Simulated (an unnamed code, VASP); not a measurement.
# PIr2 in two plane-wave programs

One calculation is typed for both programs; each brings its own data sets and cutoff. How far apart do they land? The cell is taken from a series of VASP runs on this material, whose earlier steps may have relaxed, scaled or displaced it; both programs get it as it stands.

Main program and level: unnamed code; plane waves, with VASP 6.6.1 beside it; relaxation of cell and atoms at PBEsol, spin-orbit coupling.

### Step 1. The structure

Symmetry: Fm-3m, No. 225, cubic system. Conventional cell: a = 5.542 Å, b = 5.542 Å, c = 5.542 Å, α = 90.00°, β = 90.00°, γ = 90.00°. Nearest to Ir lie 4 P at 2.40 Å. Nearest to P lie 8 Ir at 2.40 Å. Farther neighbours are not listed.

Coordinates:

```cif
data_structure
_symmetry_space_group_name_H-M 'P 1'
_symmetry_Int_Tables_number 1
_cell_length_a 3.9187
_cell_length_b 3.9187
_cell_length_c 3.9187
_cell_angle_alpha 60.000
_cell_angle_beta 60.000
_cell_angle_gamma 60.000
_cell_volume 42.55
loop_
_atom_site_label
_atom_site_type_symbol
_atom_site_fract_x
_atom_site_fract_y
_atom_site_fract_z
_atom_site_occupancy
Ir1 Ir 0.75000 0.75000 0.75000 1
Ir2 Ir 0.25000 0.25000 0.25000 1
P3 P 0.00000 0.00000 0.00000 1
```

### Step 2. VASP: relaxation of cell and atoms, PBEsol, spin-orbit coupling

The relaxed volume is the usual yardstick between codes: its relative difference is about their pressure difference at one cell divided by the bulk modulus.

Lines of VASP's logs that name or quote its potential files are left out.

File INCAR:

```
SYSTEM = PIr2
PREC = Accurate
ENCUT = 450
EDIFF = 1E-06
NELM = 100
ISMEAR = 1
SIGMA = 0.15
LREAL = .FALSE.
ALGO = Normal
GGA = PS
LNONCOLLINEAR = .TRUE.
MAGMOM = 0 0 0 0 0 0 0 0 0
NBANDS = 34
GGA_COMPAT = .FALSE.
LASPH = .TRUE.
LSORBIT = .TRUE.
LMAXMIX = 4
LORBIT = 11
LWAVE = .FALSE.
LCHARG = .FALSE.
KPAR = 4
IBRION = 2
NSW = 50
ISIF = 3
EDIFFG = -0.006
```

File POSCAR:

```
PIr2
1.0
    0.0000000000      2.7709687092      2.7709687092
    2.7709687092      0.0000000000      2.7709687092
    2.7709687092      2.7709687092      0.0000000000
Ir P
2 1
Direct
    0.7500000000      0.7500000000      0.7500000000
    0.2500000000      0.2500000000      0.2500000000
    0.0000000000      0.0000000000      0.0000000000
```

File KPOINTS:

```
Automatic mesh
0
Gamma
10 10 10
0 0 0
```

The projector-augmented-wave data sets are Ir and P (PBE family, release 64).

The run is started by

```
$ mpirun -np 4 vasp_ncl
```

Numbers of over 12 decimals in the logs are rounded to 6 here.

Log:

```text
[banner, memory and clock lines left out]
running    4 mpi-ranks, on    1 nodes
 distrk:  each k-point on    1 cores,    4 groups
 distr:  one band on    1 cores,    1 groups

 POSCAR found type information on POSCAR IrP
 POSCAR found :  2 types and       3 ions
|                                                                             |
|               ----> ADVICE to this user running VASP <----                  |
|                                                                             |
|     You enforced a specific xc type in the INCAR file but a different       |
|     [... a line on the potential file left out ...]
|     I HOPE YOU KNOW WHAT YOU ARE DOING!                                     |
|                                                                             |

 LDA part: xc-table for (Slater+PW92), standard interpolation
 POSCAR, INCAR and KPOINTS ok, starting setup
 FFT: planning ... GRIDC
 FFT: planning ... GRID_SOFT
 FFT: planning ... GRID
 WAVECAR not read
 entering main loop
       N       E                     dE             d eps       ncg     rms          rms(c)
DAV:   1     0.199720165193E+03    0.19972E+03   -0.91331E+03  3196   0.116E+03
DAV:   2    -0.159273182217E+02   -0.21565E+03   -0.19985E+03  3200   0.368E+02
DAV:   3    -0.280779042882E+02   -0.12151E+02   -0.11490E+02  3992   0.920E+01
DAV:   4    -0.285238881426E+02   -0.44598E+00   -0.44239E+00  4008   0.173E+01
DAV:   5    -0.285409639522E+02   -0.17076E-01   -0.17046E-01  4156   0.316E+00    0.277E+01
DAV:   6    -0.275128922911E+02    0.10281E+01   -0.27633E+00  4572   0.196E+01    0.123E+01
DAV:   7    -0.274168965886E+02    0.95996E-01   -0.12332E-01  3904   0.317E+00    0.715E+00
DAV:   8    -0.273915128790E+02    0.25384E-01   -0.15892E-02  3752   0.766E-01    0.271E+00
DAV:   9    -0.273857102344E+02    0.58026E-02   -0.40241E-03  4014   0.467E-01    0.470E-01
DAV:  10    -0.273856286148E+02    0.81620E-04   -0.96024E-04  3546   0.205E-01    0.153E-01
DAV:  11    -0.273855748052E+02    0.53810E-04   -0.14665E-04  3958   0.165E-01    0.318E-02
DAV:  12    -0.273855714333E+02    0.33719E-05   -0.25296E-05  3840   0.373E-02    0.146E-02
DAV:  13    -0.273855714058E+02    0.27479E-07   -0.64093E-07  2944   0.726E-03
   1 F= -.27385571E+02 E0= -.27386186E+02  d E =-.273856E+02  mag=    -0.0000     0.0000    -0.0000
 curvature:   0.00 expect dE= 0.000E+00 dE for cont linesearch  0.000E+00
 trial: gam= 0.00000 g(F)=  0.636E-51 g(S)=  0.205E-06 ort = 0.000E+00 (trialstep = 0.100E+01)
 search vector abs. value=  0.205E-06
 reached required accuracy - stopping structural energy minimisation
```

OUTCAR, selected parts (step 2):

```text
ion  position               nearest neighbor table
   1  0.750  0.750  0.750-   3 2.40   3 2.40   3 2.40   3 2.40   2 2.77   2 2.77   2 2.77   2 2.77
                             2 2.77   2 2.77
   2  0.250  0.250  0.250-   3 2.40   3 2.40   3 2.40   3 2.40   1 2.77   1 2.77   1 2.77   1 2.77
                             1 2.77   1 2.77
   3  0.000  0.000  0.000-   1 2.40   1 2.40   1 2.40   1 2.40   2 2.40   2 2.40   2 2.40   2 2.40

  LATTYP: Found a face centered cubic cell.
 ALAT       =     5.5419374184

 Subroutine GETGRP returns: Found 48 space group operations
 (whereof 48 operations were pure point group operations)

The static configuration has the point symmetry O_h .

 Found     47 irreducible k-points:

   k-points           NKPTS =     47   k-points in BZ     NKDIM =     47   number of bands    NBANDS=     34

   dimension x,y,z NGX =    28 NGY =   28 NGZ =   28
   dimension x,y,z NGXF=    56 NGYF=   56 NGZF=   56

   ENCUT  =  450.0 eV  33.07 Ry    5.75 a.u.   6.78  6.78  6.78*2*pi/ulx,y,z

   NELECT =      23.0000    total number of electrons

 k-points in reciprocal lattice and weights: Automatic mesh
   0.00000000  0.00000000  0.00000000       0.001
   0.10000000  0.00000000  0.00000000       0.008
   0.20000000  0.00000000  0.00000000       0.008
   0.30000000  0.00000000  0.00000000       0.008
   0.40000000  0.00000000  0.00000000       0.008
   0.50000000  0.00000000  0.00000000       0.004
   0.10000000  0.10000000  0.00000000       0.006
   0.20000000  0.10000000  0.00000000       0.024
   0.30000000  0.10000000  0.00000000       0.024
[...]
-0.30000000  0.40000000  0.20000000       0.024
  -0.30000000  0.50000000  0.20000000       0.012

 average (electrostatic) potential at core
       1 -48.4397       2 -48.4397       3 -80.1532

 E-fermi :   9.7628

 k-point     1 :       0.0000    0.0000    0.0000
  band No.  band energies     occupation
    ...
     14       9.0014      1.00000
     15       9.0014      1.00000
     16       9.0014      1.00000
     17       9.6903      0.86106
     18       9.6903      0.86106
     19      10.1938     -0.00019
     20      10.1938     -0.00019
     21      11.2990     -0.00000
     22      11.2990     -0.00000
     23      11.2990     -0.00000
    ...

 k-point     2 :       0.1000    0.0000    0.0000
  band No.  band energies     occupation
    ...
     14       8.7679      1.00000
     15       8.8628      1.00000
     16       8.8628      1.00000
     17       9.3733      1.00074
     18       9.3733      1.00074
     19      10.4758     -0.00000
     20      10.4758     -0.00000
     21      10.7540     -0.00000
     22      10.7540     -0.00000
     23      10.8824     -0.00000
    ...

 k-point     3 :       0.2000    0.0000    0.0000
  band No.  band energies     occupation
    ...
     16       8.4625      1.00000
     17       8.5621      1.00000
     18       8.5621      1.00000
     19       9.7626      0.50123
     20       9.7626      0.50123
     21       9.9521     -0.03526
     22       9.9521     -0.03526
     23      11.2171     -0.00000
     24      11.2171     -0.00000
     25      11.4863     -0.00000
    ...

  Total       -0.0020626     -0.0020626     -0.0020626      0.0000000      0.0000000      0.0000000
  in kB       -0.0776625     -0.0776625     -0.0776625      0.0000000      0.0000000      0.0000000
  external PRESSURE =      -0.0776625 kB  Pullay stress =       0.0000000 kB

  energy-cutoff  :      450.00
  volume of cell :       42.55
      direct lattice vectors                 reciprocal lattice vectors
     0.000000000  2.770968709  2.770968709    -0.180442312  0.180442312  0.180442312
     2.770968709  0.000000000  2.770968709     0.180442312 -0.180442312  0.180442312
     2.770968709  2.770968709  0.000000000     0.180442312  0.180442312 -0.180442312

 POSITION                                       TOTAL-FORCE (eV/Angst)
 -----------------------------------------------------------------------------------
      4.15645      4.15645      4.15645         0.000000      0.000000      0.000000
      1.38548      1.38548      1.38548        -0.000000     -0.000000     -0.000000
      0.00000      0.00000      0.00000        -0.000000     -0.000000     -0.000000
 -----------------------------------------------------------------------------------
    total drift:                                0.000000      0.000000     -0.000000

  FREE ENERGIE OF THE ION-ELECTRON SYSTEM (eV)
  ---------------------------------------------------
  free  energy   TOTEN  =       -27.3855714058 eV

  energy  without entropy=      -27.3874145013  energy(sigma->0) =      -27.38618577

 reached required accuracy - stopping structural energy minimisation

 Spin-Orbit-Coupling matrix elements
 Ion:    1  E_soc:     -0.6837935
 Ion:    2  E_soc:     -0.6837935
 Ion:    3  E_soc:     -0.0021079

 total charge
# of ion       s       p       d       tot
------------------------------------------
    1        0.631   0.714   7.253   8.599
    2        0.631   0.714   7.253   8.599
    3        0.946   1.393   0.000   2.339
--------------------------------------------------
tot          2.209   2.821  14.507  19.537

 magnetization (x)
# of ion       s       p       d       tot
------------------------------------------
    1        0.000   0.000   0.000   0.000
    2       -0.000  -0.000   0.000   0.000
    3       -0.000  -0.000   0.000  -0.000
--------------------------------------------------
tot         -0.000   0.000   0.000   0.000

 magnetization (y)
# of ion       s       p       d       tot
------------------------------------------
    1        0.000   0.000   0.000   0.000
    2        0.000   0.000   0.000   0.000
    3       -0.000  -0.000   0.000  -0.000
--------------------------------------------------
tot          0.000   0.000   0.000   0.000

 magnetization (z)
# of ion       s       p       d       tot
------------------------------------------
    1       -0.000   0.000   0.000   0.000
    2       -0.000   0.000   0.000   0.000
    3       -0.000  -0.000   0.000  -0.000
--------------------------------------------------
tot         -0.000   0.000   0.000   0.000

[... 3 further parts left out ...]
```

CONTCAR:

```
PIr2
   1.00000000000000
     0.0000000000000000    2.7709687091999999    2.7709687091999999
     2.7709687091999999    0.0000000000000000    2.7709687091999999
     2.7709687091999999    2.7709687091999999    0.0000000000000000
  Ir              P
     2     1
Direct
     0.7500000000000000    0.7500000000000000    0.7500000000000000
     0.2500000000000000    0.2500000000000000    0.2500000000000000
     0.0000000000000000    0.0000000000000000    0.0000000000000000
```

This run has no spin polarisation. Its electron count is odd, so without a moment it is a metal by construction. The PAW data sets were made with PBE, which is usual practice but a small mismatch for other functionals. The run keeps the 48 symmetry operations of its start, so it cannot find a distortion of lower symmetry.

[end of part 1 of 2]

[Lines on the potential files, build, host, timing and source positions are cut from VASP's logs without a mark.]

[Logs are printed without paths, hosts, clocks, repeated set-up lines and the standing remarks that a program may print on its own settings, such as how far it seeks lower states.]

[Hosts, paths, dates, database ids (printed as entryN), source tags and the programs' standing remarks are cut or masked in the printed files.]
